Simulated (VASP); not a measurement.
# SrCa3 (Fm-3m) in VASP: further runs

The runs below take SrCa3 through single point, with PBEsol.

Program: VASP 6.6.1. These are calculated values, not measurements. Logs are shortened: lines on timing, memory, paths and dates and some standing lists are left out, and cuts for length are marked.

## Step 1: The cell of the first run

It takes space group Fm-3m (No. 225, cubic). The conventional cell has a = 8.788 Å, b = 8.788 Å, c = 8.788 Å, α = 90.00°, β = 90.00°, γ = 90.00°. Sr (site symmetry m-3m) has 14 Ca at 3.81 to 4.39 Å within 5.0 Å. Within 5.0 Å of Ca (site symmetry -43m) lie 4 Sr at 3.81 Å and 10 Ca at 3.81 to 4.39 Å. Within 5.0 Å of Ca (site symmetry m-3m) lie 8 Ca at 3.81 Å and 6 Sr at 4.39 Å.

## Step 2: Single point, PBEsol

Contents of INCAR:

```
PREC     = Accurate       # precision mode
ENCUT    = 520            # plane-wave cutoff, eV
EDIFF    = 1E-6           # SCF threshold, eV
ISMEAR   = -1             # smearing method
SIGMA    = 0.1            # smearing width, eV
LREAL    = F              # projectors in reciprocal space
LASPH    = T              # aspherical terms in the spheres
NELM     = 80             # most SCF steps
ALGO     = Normal         # electronic algorithm
ISIF     = 2              # what is computed and relaxed
LWAVE    = F              # write WAVECAR
LCHARG   = T              # write CHGCAR
GGA      = PS             # functional
LELF     = T              # ELF
LVHAR    = T            
NBANDS   = 28             # bands
```

Contents of KPOINTS:

```
Automatic mesh
0
Gamma
  5 5 5
```

Contents of POSCAR:

```
SrCa3
1.0
    0.0000000000      4.3940357547      4.3940357547
    4.3940357547      0.0000000000      4.3940357547
    4.3940357547      4.3940357547      0.0000000000
Sr Ca
1 3
Direct
    0.0000000000      0.0000000000      0.0000000000
    0.2500000000      0.2500000000      0.2500000000
    0.7500000000      0.7500000000      0.7500000000
    0.5000000000      0.5000000000      0.5000000000
```

Potentials or basis: VASP PAW PBE potentials, release 64 (Sr_sv, Ca_sv).

Command:

```sh
cat potpaw_PBE.64/Sr_sv/POTCAR potpaw_PBE.64/Ca_sv/POTCAR > POTCAR
mpirun -np 1 vasp_std > vasp.out
```

OUTCAR:

```text
PREC = Accurate
   ENCUT = 520
   EDIFF = 1E-6
   ISMEAR = -1
   LREAL = F
   LASPH = T
   NELM = 80
   ISIF = 2
   GGA = PS

 ion  position               nearest neighbor table
   1  0.000  0.000  0.000-   2 3.81   3 3.81   3 3.81   3 3.81   3 3.81   2 3.81   2 3.81   2 3.81

   2  0.250  0.250  0.250-   1 3.81   1 3.81   1 3.81   1 3.81
   3  0.750  0.750  0.750-   1 3.81   1 3.81   1 3.81   1 3.81
   4  0.500  0.500  0.500-

  LATTYP: Found a face centered cubic cell.
 ALAT       =     8.7880715094

  Lattice vectors:

 A1 = (   0.0000000000,   4.3940357547,   4.3940357547)
 A2 = (   4.3940357547,   0.0000000000,   4.3940357547)
 A3 = (   4.3940357547,   4.3940357547,   0.0000000000)

Analysis of symmetry for initial positions (statically):
=====================================================================
 Subroutine PRICEL returns:
 Original cell was already a primitive cell.

 Routine SETGRP: Setting up the symmetry group for a
 face centered cubic supercell.

 Subroutine GETGRP returns: Found 48 space group operations
 (whereof 48 operations were pure point group operations)
 out of a pool of 48 trial point group operations.

The static configuration has the point symmetry O_h .

Analysis of symmetry for dynamics (positions and initial velocities):
=====================================================================
 Subroutine PRICEL returns:
 Original cell was already a primitive cell.

 Routine SETGRP: Setting up the symmetry group for a
 face centered cubic supercell.

 Subroutine GETGRP returns: Found 48 space group operations
 (whereof 48 operations were pure point group operations)
 out of a pool of 48 trial point group operations.

The dynamic configuration has the point symmetry O_h .

 Subroutine INISYM returns: Found 48 space group operations
 (whereof 48 operations are pure point group operations),
 and found     1 'primitive' translations

----------------------------------------------------------------------------------------

                                     Primitive cell

  volume of cell :     169.6761

[... 70 lines left out ...]
   ICHARG =      2    charge: 1-file 2-atom 10-const
   ISPIN  =      1    spin polarized calculation?
   LNONCOLLINEAR =      F non collinear calculations
   LSORBIT =      F    spin-orbit coupling
   LASPH  =      T    aspherical Exc in radial PAW
   ENCUT  =  520.0 eV  38.22 Ry    6.18 a.u.  11.55 11.55 11.55*2*pi/ulx,y,z
   NELM   =     80;   NELMIN=  2; NELMDL= -5     # of ELM steps
   EDIFF  = 0.1E-05   stopping-criterion for ELM
   LREAL  =      F    real-space projection
   EDIFFG = 0.1E-04   stopping-criterion for IOM
   NSW    =      0    number of steps for IOM
   IBRION =     -1    ionic relax: 0-MD 1-quasi-New 2-CG
   NFREE  =      0    steps in history (QN), initial steepest desc. (CG)
   ISIF   =      2    stress and relaxation
   ISYM   =      2    0-nonsym 1-usesym 2-fastsym
   POTIM  = 0.5000    time-step for ionic-motion
   TEBEG  =    0.0;   TEEND  =   0.0 temperature during run
   PSTRESS=    0.0 pullay stress
   NELECT =      40.0000    total number of electrons
   NUPDOWN=      -1.0000    fix difference up-down
   EMIN   =  10.00;   EMAX   =-10.00  energy-range for DOS
   EFERMI =   0.00;   METHOD = LEGACY
   ISMEAR =    -1;   SIGMA  =   0.10  broadening in eV -4-tet -1-fermi 0-gaus
   EFERMI_NEDOS =   21; number of points for ismear=-14 and -15
   IALGO  =     38    algorithm
   IMIX   =      4    mixing-type and parameters
     AMIX     =   0.40;   BMIX     =  1.00
     AMIX_MAG =   1.60;   BMIX_MAG =  1.00
  volume/ion in A,a.u.               =      42.42       286.26
  Fermi-wavevector in a.u.,A,eV,Ry     =   1.011318  1.911115 13.915561  1.022765
  Thomas-Fermi vector in A             =   2.144361
   LORBIT       =      0    0 simple, 1 ext, 2 COOP (PROOUT), +10 PAW based schemes
   GGA     = PS    functional components
   LHFCALC =     F    Hartree Fock is set to
   AEXX    =    0.0000 exact exchange contribution
   IVDW    =     0    specifies the selected vdW correction
   LEPSILON=     F    determine dielectric tensor
   LRPA    =     F    only Hartree local field effects (RPA)
 non-spin polarized calculation
  energy-cutoff  :      520.00
  volume of cell :      169.68
 maximum number of plane-waves:      4588
 NGX is ok and might be reduce to    48
   NGX = 23   NGY = 23   NGZ = 23

 number of electron      40.0000006 magnetization

 Free energy of the ion-electron system (eV)
  ---------------------------------------------------
  ext. energy  EPLUGINS =         0.00000000
  ---------------------------------------------------
  free energy    TOTEN  =        -8.23847549 eV

  energy without entropy =       -8.04212433  energy(sigma->0) =       -8.14029991

 E-fermi :   2.0291     XC(G=0):  -7.9151

 val. band max:        2.0205441027   @ k =   0.2000   0.0000   0.0000
 cond. band min:       2.0402494028   @ k =   0.2000   0.2000   0.0000
 fundamental gap:      0.0197053001
 Fermi energy:         2.0290732824

 k-point     1 :       0.0000    0.0000    0.0000
  band No.  band energies     occupation
      1     -39.7839      2.00000
      2     -39.7789      2.00000
      3     -39.7424      2.00000
      4     -34.0163      2.00000
      5     -20.8686      2.00000
      6     -20.8686      2.00000
[... 299 lines left out ...]
     27       3.7958      0.00000
     28       3.9782      0.00000

------------------------ aborting loop because EDIFF is reached ----------------------------------------

  FORCE on cell =-STRESS in cart. coord.  units (eV):
  Direction    XX          YY          ZZ          XY          YZ          ZX
  --------------------------------------------------------------------------------------
  -------------------------------------------------------------------------------------
  Total        0.2153092      0.2153092      0.2153092     -0.0000000      0.0000000      0.0000000
  in kB        2.0330706      2.0330706      2.0330706     -0.0000000      0.0000000      0.0000000
  external PRESSURE =       2.0330706 kB  Pullay stress =       0.0000000 kB

 VOLUME and BASIS-vectors are now :
 -----------------------------------------------------------------------------
  energy-cutoff  :      520.00
  volume of cell :      169.68
      direct lattice vectors                 reciprocal lattice vectors
     0.000000000  4.394035755  4.394035755    -0.113790608  0.113790608  0.113790608
     4.394035755  0.000000000  4.394035755     0.113790608 -0.113790608  0.113790608
     4.394035755  4.394035755  0.000000000     0.113790608  0.113790608 -0.113790608

 POSITION                                       TOTAL-FORCE (eV/Angst)
 -----------------------------------------------------------------------------------
      0.00000      0.00000      0.00000         0.000000      0.000000      0.000000
      2.19702      2.19702      2.19702        -0.000000     -0.000000     -0.000000
      6.59105      6.59105      6.59105         0.000000      0.000000      0.000000
      4.39404      4.39404      4.39404         0.000000     -0.000000      0.000000
 -----------------------------------------------------------------------------------
    total drift:                               -0.000000     -0.000000     -0.000000

  FREE ENERGIE OF THE ION-ELECTRON SYSTEM (eV)
  ---------------------------------------------------
  free  energy   TOTEN  =        -8.2384754926 eV

  energy  without entropy=       -8.0421243286  energy(sigma->0) =       -8.14029991
```

stdout:

```text
POSCAR found type information on POSCAR SrCa
 POSCAR found :  2 types and       4 ions
 scaLAPACK will be used
 -----------------------------------------------------------------------------
|                                                                             |
|                                                                             |
|     You enforced a specific xc type in the INCAR file but a different       |
|     I HOPE YOU KNOW WHAT YOU ARE DOING!                                     |
|                                                                             |
 -----------------------------------------------------------------------------

 LDA part: xc-table for (Slater+PW92), standard interpolation
 POSCAR, INCAR and KPOINTS ok, starting setup
 FFT: planning ... GRIDC
 FFT: planning ... GRID_SOFT
 FFT: planning ... GRID
 WAVECAR not read
 entering main loop
```

Run time: 52 s. Hardware: 1 thread of Intel Xeon Platinum 8488C (Sapphire Rapids), shared host; peak memory 0.33 GiB.

What came out:

* Free energy: -8.2385 eV
* Pressure: 0.2 GPa
* Band gap on the k mesh: zero (bands 20 and 21 overlap by 0.20 eV)

Levels at points of the mesh, in eV from the Fermi level:
```
           k point  band 16  band 17  band 18  band 19  band 20  band 21  band 22  band 23  band 24  band 25
(0.00, 0.00, 0.00)   -18.08    -4.04    -0.05    -0.05     0.23     0.23     0.23     0.52     0.52     0.52
```

Caveat: the PAW data sets were made with another functional, which shifts forces and pressure a little.

## Step 3: Single point, PBEsol

This run uses another cell than the first one, of 43.65 Å³/atom.

Contents of INCAR:

```
SYSTEM = SrCa3
PREC = Accurate
ENCUT = 520
EDIFF = 1E-6
ISMEAR = -1
SIGMA = 0.1
LREAL = .FALSE.
LASPH = .TRUE.
NELM = 60
ALGO = Normal
ISIF = 2
LWAVE = .FALSE.
LCHARG = .TRUE.
GGA = PS
LELF = .TRUE.
LVHAR = .TRUE.
NBANDS = 28
```

Contents of KPOINTS:

```
regular mesh
0
G
  5 5 5
  0 0 0
```

Contents of POSCAR:

```
SrCa3
1.0
    0.0000000000      4.4360864988      4.4360864988
    4.4360864988      0.0000000000      4.4360864988
    4.4360864988      4.4360864988      0.0000000000
Sr Ca
1 3
Direct
    0.0000000000      0.0000000000      0.0000000000
    0.2500000000      0.2500000000      0.2500000000
    0.7500000000      0.7500000000      0.7500000000
    0.5000000000      0.5000000000      0.5000000000
```

Potentials or basis: VASP PAW PBE potentials, release 64 (Sr_sv, Ca_sv).

Command:

```sh
cat potpaw_PBE.64/Sr_sv/POTCAR potpaw_PBE.64/Ca_sv/POTCAR > POTCAR
mpirun -np 1 vasp_std > vasp.out
```

Wall time 50 s (1 thread of Intel Xeon Platinum 8488C (Sapphire Rapids), shared host); peak memory 0.33 GiB.

The run converged. Its results:

```yaml
Free_energy: -8.2387 eV
Pressure: -0.2 GPa
Band_gap_on_the_k_mesh: zero (bands 20 and 21 overlap by 0.20 eV)
```

Levels at points of the mesh, in eV from the Fermi level:
| k point | band 16 | band 17 | band 18 | band 19 | band 20 | band 21 | band 22 | band 23 | band 24 | band 25 |
| --- | --- | --- | --- | --- | --- | --- | --- | --- | --- | --- |
| (0.00, 0.00, 0.00) | -18.14 | -3.99 | -0.02 | -0.02 | 0.23 | 0.23 | 0.23 | 0.51 | 0.51 | 0.51 |

Caveat: the PAW data sets were made with another functional, which shifts forces and pressure a little.

## Step 4: Single point, PBEsol

This run uses another cell than the first one, of 44.88 Å³/atom.

Contents of INCAR:

```
ALGO     = Normal         # electronic algorithm
EDIFF    = 1E-6           # SCF threshold, eV
ENCUT    = 520            # plane-wave cutoff, eV
GGA      = PS             # functional
ISIF     = 2              # what is computed and relaxed
ISMEAR   = -1             # smearing method
LASPH    = True           # aspherical terms in the spheres
LCHARG   = True           # write CHGCAR
LELF     = True           # ELF
LREAL    = False          # projectors in reciprocal space
LVHAR    = True         
LWAVE    = False          # write WAVECAR
NBANDS   = 28             # bands
NELM     = 60             # most SCF steps
PREC     = Accurate       # precision mode
SIGMA    = 0.1            # smearing width, eV
```

Contents of KPOINTS:

```
k-points
0
Gamma
  5 5 5
```

Contents of POSCAR:

```
SrCa3
1.0
    0.0000000000      4.4773547896      4.4773547896
    4.4773547896      0.0000000000      4.4773547896
    4.4773547896      4.4773547896      0.0000000000
Sr Ca
1 3
Direct
    0.0000000000      0.0000000000      0.0000000000
    0.2500000000      0.2500000000      0.2500000000
    0.7500000000      0.7500000000      0.7500000000
    0.5000000000      0.5000000000      0.5000000000
```

Command:

```sh
cat potpaw_PBE.64/Sr_sv/POTCAR potpaw_PBE.64/Ca_sv/POTCAR > POTCAR
mpirun -np 1 vasp_std > vasp.out
```

Run time: 48 s. Hardware: 1 thread of Intel Xeon Platinum 8488C (Sapphire Rapids), shared host; peak memory 0.33 GiB.

The run converged. Its results:

- Free energy: -8.2262 eV
- Pressure: -0.6 GPa
- Band gap on the k mesh: zero (bands 20 and 21 overlap by 0.21 eV)

Levels at points of the mesh, in eV from the Fermi level:
| k point | band 16 | band 17 | band 18 | band 19 | band 20 | band 21 | band 22 | band 23 | band 24 | band 25 |
| --- | --- | --- | --- | --- | --- | --- | --- | --- | --- | --- |
| (0.00, 0.00, 0.00) | -18.19 | -3.94 | 0.02 | 0.02 | 0.23 | 0.23 | 0.23 | 0.50 | 0.50 | 0.50 |

Caveat: the PAW data sets were made with another functional, which shifts forces and pressure a little.

## Step 5: The runs side by side

| cell | gap on the mesh (eV) | pressure (GPa) |
| --- | --- | --- |
| a = 6.214 Å, angles 60.0°, 4 atoms | none | 0.2 |
| a = 6.274 Å, angles 60.0°, 4 atoms | none | -0.2 |
| a = 6.332 Å, angles 60.0°, 4 atoms | none | -0.6 |

Alike in all rows: task single point; level PBEsol; potentials or basis VASP PAW PBE potentials, release 64 (Sr_sv, Ca_sv); no spin polarisation; k mesh 5 × 5 × 5; cutoff (eV) 520; smearing fermi-dirac 0.1 eV.

Caveats: the PAW data sets were made with another functional, which shifts forces and pressure a little.

Absolute energies hang on the potentials; compare differences alone.

The gap in the log of VASP goes by the Fermi energy; the results here count the filled bands.